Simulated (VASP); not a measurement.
# Pd8S8O31 (a cell with a defect) in VASP: single point with r2SCAN

Aim: the single point of Pd8S8O31 (a cell with a defect) with r2SCAN.

Program: VASP 6.6.1. These are calculated values, not measurements. Logs are shortened: lines on timing, memory, paths and dates and some standing lists are left out, and cuts for length are marked.

## Step 1: The cell of the first run

The cell holds a defect, 47 atoms: a = 9.774 Å, b = 9.750 Å, c = 9.598 Å, α = 60.68°, β = 73.45°, γ = 58.89°.

## Step 2: Single point, r2SCAN

POSCAR

```
Pd8S8O31
1.0
   -1.3748509400      6.0428279500      7.5586881500
    6.0820382900      0.0000000000      7.6200024300
    7.4568892200      6.0428279500      0.0613142800
Pd S O
8 8 31
Direct
    0.0071715519      0.5022948352      0.2516553392
   -0.0082802533      0.5133120701      0.7444855676
    0.5026814701     -0.0107170384      0.2474086898
    0.4710860310      0.0521592150      0.7431625354
   -0.0123718910      0.0138101644      0.2497197908
   -0.0028740298      0.0064738712      0.7498247816
    0.5289122078      0.4657916714      0.2547458259
    0.5100825570      0.4917069724      0.7522882945
    0.1649620517      0.0866323963      0.4144634996
    0.1485979976      0.0993869778      0.9175427199
    0.6757898448      0.5731823147      0.4148909743
    0.6511265794      0.6166230461      0.8976831755
    0.3452180359      0.4045962531      0.0870483935
    0.3587586872      0.3503788463      0.6258829009
    0.8352336840      0.9163643851      0.0866115232
    0.8190343760      0.9390646115      0.5803733104
    0.1552044393      0.0572294726      0.2802223271
    0.1560539918      0.0621656919      0.7817187225
    0.6880736659      0.5192428110      0.2893443695
    0.6430099466      0.5904346910      0.7599964794
    0.0383386486      0.2591728025      0.4143178602
    0.0131086656      0.2719017435      0.9091638807
    0.5325901050      0.7425455919      0.4024646178
    0.5250146150      0.7826460726      0.9043889977
    0.3563677717      0.4321724410      0.2218356752
    0.8268535003      0.9599499794      0.2185010494
    0.8322925467      0.9605791081      0.7185362580
    0.4738005834      0.2331352179      0.0865600564
    0.3678133296      0.4013096082      0.7461084864
    0.9755024413      0.7476987661      0.0922109636
    0.9407809933      0.7653885271      0.5790016120
    0.1863220094      0.4104632838      0.1054961433
    0.1855051988      0.4135490169      0.6087036072
    0.6858326746      0.9040353386      0.1009235229
    0.6526267553      0.9694756654      0.5870114867
    0.4257439790      0.4425849372      0.4719845434
    0.3605558169      0.5457153887      0.9319583842
    0.8473283096      0.0754352181      0.4280903484
    0.8486485985      0.0584357491      0.9310259787
    0.3251372002      0.0775113702      0.3971918189
    0.3016192404      0.0986161902      0.9143593860
    0.8234545324      0.5905899061      0.3963751821
    0.8093612958      0.6157985116      0.8774726591
    0.1285066621      0.9584136599      0.0693722492
    0.1450600337      0.9489192141      0.5701317931
    0.6467042314      0.4639287552      0.0474660512
    0.6647845640      0.4359102011      0.5755945057
```

INCAR.step1

```
PREC     = Accurate       # precision mode
ENCUT    = 520            # plane-wave cutoff, eV
ISMEAR   = -1             # smearing method
SIGMA    = 0.01           # smearing width, eV
LREAL    = Auto         
LASPH    = True           # aspherical terms in the spheres
NELM     = 60             # most SCF steps
NELECT   = 312.0        
NBANDS   = 186            # bands
GGA      = PE             # functional
ALGO     = Normal         # electronic algorithm
EDIFF    = 1E-4           # SCF threshold, eV
LWAVE    = True           # write WAVECAR
LCHARG   = False          # write CHGCAR
```

INCAR.step2

```
PREC     = Accurate       # precision mode
ENCUT    = 520            # plane-wave cutoff, eV
EDIFF    = 1E-6           # SCF threshold, eV
ISMEAR   = -1             # smearing method
SIGMA    = 0.01           # smearing width, eV
LREAL    = Auto         
LASPH    = True           # aspherical terms in the spheres
NELM     = 60             # most SCF steps
ALGO     = Normal         # electronic algorithm
ISIF     = 2              # what is computed and relaxed
LWAVE    = False          # write WAVECAR
LCHARG   = False          # write CHGCAR
METAGGA  = R2SCAN         # meta-GGA
LMIXTAU  = True         
NELECT   = 312.0        
NBANDS   = 186            # bands
ISTART   = 1
```

KPOINTS

```
Automatic mesh
0
Gamma
  1 1 1
```

Potentials or basis: VASP PAW PBE potentials, release 64 (Pd, S, O).

Command:

```sh
$ cat potpaw_PBE.64/Pd/POTCAR potpaw_PBE.64/S/POTCAR potpaw_PBE.64/O/POTCAR > POTCAR
$ cp INCAR.step1 INCAR
$ mpirun -np 1 vasp_gam > vasp.out
$ cp INCAR.step2 INCAR
$ mpirun -np 1 vasp_gam > vasp.out
```

OUTCAR:

```text
PREC = Accurate
   ENCUT = 520
   EDIFF = 1E-6
   ISMEAR = -1
   LREAL = Auto
   LASPH = True
   NELM = 60
   ISIF = 2
   METAGGA = R2SCAN
   NELECT = 312.0
   ISTART = 1

 ion  position               nearest neighbor table
   1  0.007  0.502  0.252-  32 2.01  42 2.01  21 2.01  30 2.02  11 3.05  13 3.09
   2  0.992  0.513  0.744-  43 1.98  22 2.03  33 2.04  31 2.04  12 3.08
   3  0.503  0.989  0.247-  34 2.01  40 2.02  28 2.02  23 2.03  15 3.05   9 3.10
   4  0.471  0.052  0.743-  41 2.01  35 2.06  24 2.15  14 2.26  10 3.03
   5  0.988  0.014  0.250-  44 1.99  38 2.00  17 2.01  26 2.03  10 3.04  16 3.05
   6  0.997  0.006  0.750-  27 2.01  39 2.01  45 2.02  18 2.03  15 3.08   9 3.08
   7  0.529  0.466  0.255-  36 2.00  46 2.00  25 2.01  19 2.03
   8  0.510  0.492  0.752-  20 2.01  37 2.01  47 2.01  29 2.02  13 3.07  11 3.09
   9  0.165  0.087  0.414-  21 1.49  40 1.49  17 1.49  45 1.49   6 3.08   3 3.10
  10  0.149  0.099  0.918-  41 1.48  44 1.49  22 1.49  18 1.49   4 3.03   5 3.04
  11  0.676  0.573  0.415-  23 1.49  47 1.49  19 1.49  42 1.49   1 3.05   8 3.09
  12  0.651  0.617  0.898-  24 1.46  46 1.49  20 1.49  43 1.50   2 3.08
  13  0.345  0.405  0.087-  28 1.49  32 1.49  25 1.49  37 1.49   8 3.07   1 3.09
  14  0.359  0.350  0.626-  36 1.47  29 1.50  33 1.50   4 2.26
  15  0.835  0.916  0.087-  30 1.49  39 1.49  34 1.49  26 1.49   3 3.05   6 3.08
  16  0.819  0.939  0.580-  35 1.48  31 1.49  27 1.49  38 1.49   5 3.05
  17  0.155  0.057  0.280-   9 1.49   5 2.01
  18  0.156  0.062  0.782-  10 1.49   6 2.03
  19  0.688  0.519  0.289-  11 1.49   7 2.03
  20  0.643  0.590  0.760-  12 1.49   8 2.01
  21  0.038  0.259  0.414-   9 1.49   1 2.01
  22  0.013  0.272  0.909-  10 1.49   2 2.03
[... 23 lines left out ...]
  46  0.647  0.464  0.047-  12 1.49   7 2.00
  47  0.665  0.436  0.576-  11 1.49   8 2.01

  LATTYP: Found a base centered monoclinic cell.
 ALAT       =    14.9142825982
 B/A-ratio  =     0.8103410821
 C/A-ratio  =     0.6537121352
 COS(beta)  =    -0.6302264821

  Lattice vectors:

 A1 = (  -7.4568892300,   6.0428279500,  -0.0613142800)
 A2 = (  -7.4568892200,  -6.0428279500,  -0.0613142800)
 A3 = (   6.0820382900,   0.0000000000,   7.6200024300)

Analysis of symmetry for initial positions (statically):
=====================================================================
 Subroutine PRICEL returns:
 Original cell was already a primitive cell.

 Routine SETGRP: Setting up the symmetry group for a
 base centered monoclinic supercell.

 Subroutine GETGRP returns: Found  1 space group operations
 (whereof  1 operations were pure point group operations)
 out of a pool of  4 trial point group operations.

The static configuration has the point symmetry C_1 .

Analysis of symmetry for dynamics (positions and initial velocities):
=====================================================================
 Subroutine PRICEL returns:
 Original cell was already a primitive cell.

 Routine SETGRP: Setting up the symmetry group for a
 base centered monoclinic supercell.

 Subroutine GETGRP returns: Found  1 space group operations
 (whereof  1 operations were pure point group operations)
 out of a pool of  4 trial point group operations.

The dynamic configuration has the point symmetry C_1 .

 Subroutine INISYM returns: Found  1 space group operations
 (whereof  1 operations are pure point group operations),
 and found     1 'primitive' translations

----------------------------------------------------------------------------------------

                                     Primitive cell

  volume of cell :     682.2183

  direct lattice vectors                    reciprocal lattice vectors
    -1.374850940  6.042827950  7.558688150    -0.067495055  0.082742716  0.053872359
     6.082038290  0.000000000  7.620002430     0.066408858 -0.082742716  0.078228162
     7.456889220  6.042827950  0.061314280     0.067495055  0.082742717 -0.053872359

  length of vectors
     9.774443784  9.749647522  9.598162632     0.119600044  0.131818583  0.119600044

  position of ions in fractional coordinates (direct lattice)
     0.007171552  0.502294835  0.251655339
     0.991719747  0.513312070  0.744485568
     0.502681470  0.989282962  0.247408690
     0.471086031  0.052159215  0.743162535
     0.987628109  0.013810164  0.249719791
     0.997125970  0.006473871  0.749824782
[... 39 lines left out ...]
     0.646704231  0.463928755  0.047466051
     0.664784564  0.435910201  0.575594506

  ion indices of the primitive-cell ions
   primitive index   ion index
                 1           1
                 2           2
                 3           3
                 4           4
                 5           5
                 6           6
[... 39 lines left out ...]
                46          46
                47          47

----------------------------------------------------------------------------------------

 KPOINTS: Automatic mesh

Automatic generation of k-mesh.
 Grid dimensions read from file:
 generate k-points for:    1    1    1

 Generating k-lattice:

  Cartesian coordinates                     Fractional coordinates (reciprocal lattice)
    -0.067495055  0.082742716  0.053872359     1.000000000  0.000000000  0.000000000
     0.066408858 -0.082742716  0.078228162    -0.000000000  1.000000000 -0.000000000
     0.067495055  0.082742717 -0.053872359    -0.000000000  0.000000000  1.000000000

  Length of vectors
     0.119600044  0.131818583  0.119600044

  Shift w.r.t. Gamma in fractional coordinates (k-lattice)
     0.000000000  0.000000000  0.000000000

 Subroutine IBZKPT returns following result:
 ===========================================

 Found      1 irreducible k-points:

 Following reciprocal coordinates:
            Coordinates               Weight
  0.000000  0.000000  0.000000      1.000000
   k-points           NKPTS =      1   k-points in BZ     NKDIM =      1   number of bands    NBANDS=    186
   number of dos      NEDOS =    301   number of ions     NIONS =     47
   total plane-waves  NPLWV = 460800
   dimension x,y,z NGX =    80 NGY =   80 NGZ =   72
   dimension x,y,z NGXF=   160 NGYF=  160 NGZF=  144
   ions per type =               8   8  31
   NGX,Y,Z   is equivalent  to a cutoff of  13.61, 13.64, 12.47 a.u.
   NGXF,Y,Z  is equivalent  to a cutoff of  27.21, 27.28, 24.94 a.u.
 SYSTEM =  unknown system
   PREC   = accura    normal or accurate (medium, high low for compatibility)
   ISTART =      1    job   : 0-new  1-cont  2-samecut
   ICHARG =      0    charge: 1-file 2-atom 10-const
   ISPIN  =      1    spin polarized calculation?
   LNONCOLLINEAR =      F non collinear calculations
   LSORBIT =      F    spin-orbit coupling
   LASPH  =      T    aspherical Exc in radial PAW
   ENCUT  =  520.0 eV  38.22 Ry    6.18 a.u.  18.17 18.13 17.85*2*pi/ulx,y,z
   NELM   =     60;   NELMIN=  2; NELMDL=  0     # of ELM steps
   EDIFF  = 0.1E-05   stopping-criterion for ELM
   LREAL  =      T    real-space projection
   EDIFFG = 0.1E-04   stopping-criterion for IOM
   NSW    =      0    number of steps for IOM
   IBRION =     -1    ionic relax: 0-MD 1-quasi-New 2-CG
   NFREE  =      0    steps in history (QN), initial steepest desc. (CG)
   ISIF   =      2    stress and relaxation
   ISYM   =      2    0-nonsym 1-usesym 2-fastsym
   POTIM  = 0.5000    time-step for ionic-motion
   TEBEG  =    0.0;   TEEND  =   0.0 temperature during run
   PSTRESS=    0.0 pullay stress
   NELECT =     312.0000    total number of electrons
   NUPDOWN=      -1.0000    fix difference up-down
   EMIN   =  10.00;   EMAX   =-10.00  energy-range for DOS
   EFERMI =   0.00;   METHOD = LEGACY
   ISMEAR =    -1;   SIGMA  =   0.01  broadening in eV -4-tet -1-fermi 0-gaus
   EFERMI_NEDOS =   21; number of points for ismear=-14 and -15
   IALGO  =     38    algorithm
   IMIX   =      4    mixing-type and parameters
     AMIX     =   0.40;   BMIX     =  1.00
     AMIX_MAG =   1.60;   BMIX_MAG =  1.00
  volume/ion in A,a.u.               =      14.52        97.95
  Fermi-wavevector in a.u.,A,eV,Ry     =   1.261300  2.383512 21.645222  1.590879
  Thomas-Fermi vector in A             =   2.394767
   LORBIT       =      0    0 simple, 1 ext, 2 COOP (PROOUT), +10 PAW based schemes
   METAGGA = R2SCAN    functional components
   LHFCALC =     F    Hartree Fock is set to
   AEXX    =    0.0000 exact exchange contribution
   IVDW    =     0    specifies the selected vdW correction
   LEPSILON=     F    determine dielectric tensor
   LRPA    =     F    only Hartree local field effects (RPA)
 non-spin polarized calculation
  energy-cutoff  :      520.00
  volume of cell :      682.22
 maximum number of plane-waves:      9198
 NGX is ok and might be reduce to    80
   NGX = 37   NGY = 37   NGZ = 35

 number of electron     312.0000003 magnetization

 Free energy of the ion-electron system (eV)
  ---------------------------------------------------
  ext. energy  EPLUGINS =         0.00000000
  ---------------------------------------------------
  free energy    TOTEN  =      -485.23118815 eV

  energy without entropy =     -485.22165318  energy(sigma->0) =     -485.22642066

 E-fermi :   1.1808     XC(G=0):  -9.6303

 val. band max:        1.1533451510   @ k =   0.0000   0.0000   0.0000
 cond. band min:       1.2078333163   @ k =   0.0000   0.0000   0.0000
 fundamental gap:      0.0544881653
 Fermi energy:         1.1807605940

 k-point     1 :       0.0000    0.0000    0.0000
  band No.  band energies     occupation
      1     -24.2516      2.00000
      2     -24.1795      2.00000
      3     -24.1153      2.00000
      4     -24.1078      2.00000
      5     -24.0775      2.00000
      6     -24.0636      2.00000
[... 160 lines left out ...]
    167       7.5329      0.00000
    168       8.1569      0.00000
 [bands above 168 left out]

------------------------ aborting loop because EDIFF is reached ----------------------------------------

  FORCE on cell =-STRESS in cart. coord.  units (eV):
  Direction    XX          YY          ZZ          XY          YZ          ZX
  --------------------------------------------------------------------------------------
  -------------------------------------------------------------------------------------
  Total      -22.5450089    -23.8679427    -24.9638480      2.6686506      1.4145742     -0.5998817
  in kB      -52.9465427    -56.0534286    -58.6271423      6.2672773      3.3221017     -1.4088112
  external PRESSURE =     -55.8757045 kB  Pullay stress =       0.0000000 kB

 VOLUME and BASIS-vectors are now :
 -----------------------------------------------------------------------------
  energy-cutoff  :      520.00
  volume of cell :      682.22
      direct lattice vectors                 reciprocal lattice vectors
    -1.374850940  6.042827950  7.558688150    -0.067495055  0.082742716  0.053872359
     6.082038290  0.000000000  7.620002430     0.066408858 -0.082742716  0.078228162
     7.456889220  6.042827950  0.061314280     0.067495055  0.082742717 -0.053872359

 POSITION                                       TOTAL-FORCE (eV/Angst)
 -----------------------------------------------------------------------------------
      4.92168      1.56405      3.89713        -0.001585      0.001554      0.000985
      7.31006     10.49159     11.45319        -0.030244     -0.004054      0.025987
      7.17064      4.53267     11.35312         0.002338     -0.003056     -0.005465
      5.21124      7.33750      4.00381        -0.024219      0.024778     -0.020648
      0.58829      7.47708      7.58572         0.000747      0.002091      0.003430
      4.25984     10.55652      7.63227        -0.001841      0.000965     -0.003342
[... 39 lines left out ...]
      2.28646      4.19475      8.42628        -0.013777     -0.109530      0.142039
      6.02939      7.49540      8.38183        -0.038502     -0.115403      0.135589
 -----------------------------------------------------------------------------------
    total drift:                                0.010331      0.001939      0.003276

  FREE ENERGIE OF THE ION-ELECTRON SYSTEM (eV)
  ---------------------------------------------------
  free  energy   TOTEN  =      -485.2311881458 eV

  energy  without entropy=     -485.2216531790  energy(sigma->0) =     -485.22642066
```

It took 22 min on 1 thread of AMD EPYC 7R43 (Zen 3), shared host; peak memory 1 GiB.

What came out:

| Item | Value |
| --- | --- |
| Free energy | -485.2312 eV |
| Largest force | 0.214 eV/Å |

Forces on the atoms (eV/Å):
```
Pd  -0.002  0.002  0.001
Pd  -0.030 -0.004  0.026
Pd   0.002 -0.003 -0.005
Pd  -0.024  0.025 -0.021
Pd   0.001  0.002  0.003
Pd  -0.002  0.001 -0.003
Pd   0.029  0.024 -0.023
Pd  -0.007 -0.016 -0.015
S    0.001  0.026 -0.003
S   -0.006  0.048 -0.010
S    0.015  0.041 -0.011
S    0.046 -0.010  0.012
S   -0.003 -0.038 -0.006
S   -0.011 -0.065  0.114
S   -0.006 -0.027  0.009
S    0.007 -0.023 -0.008
O    0.133  0.094  0.029
O    0.134  0.079  0.013
O    0.136  0.063  0.026
O    0.127  0.099  0.022
O   -0.142  0.083 -0.030
O   -0.123  0.092 -0.020
O   -0.126  0.098 -0.008
O   -0.183  0.105 -0.032
O   -0.133 -0.096 -0.026
O   -0.132 -0.080 -0.025
O   -0.126 -0.099 -0.015
O    0.145 -0.079  0.032
O   -0.080 -0.078  0.003
O    0.128 -0.096  0.010
O    0.138 -0.074  0.033
O   -0.040  0.115  0.141
O    0.001  0.075  0.073
O   -0.023  0.095  0.139
O   -0.037  0.119  0.123
O    0.091  0.053 -0.150
O    0.029  0.109 -0.141
O    0.034  0.088 -0.143
O    0.029  0.107 -0.137
O    0.039 -0.111 -0.135
O    0.024 -0.118 -0.139
O    0.022 -0.092 -0.146
O    0.039 -0.098 -0.129
O   -0.032 -0.106  0.154
O   -0.031 -0.105  0.142
O   -0.014 -0.110  0.142
O   -0.039 -0.115  0.136
```

Caveat: the k points lie up to 0.83 Å⁻¹ apart; the cell carries a net charge on a neutralising background, which shifts energy and pressure; the cell is charged against a uniform background, so pressure and absolute levels hang on convention; the PAW data sets were made with another functional, which shifts forces and pressure a little.
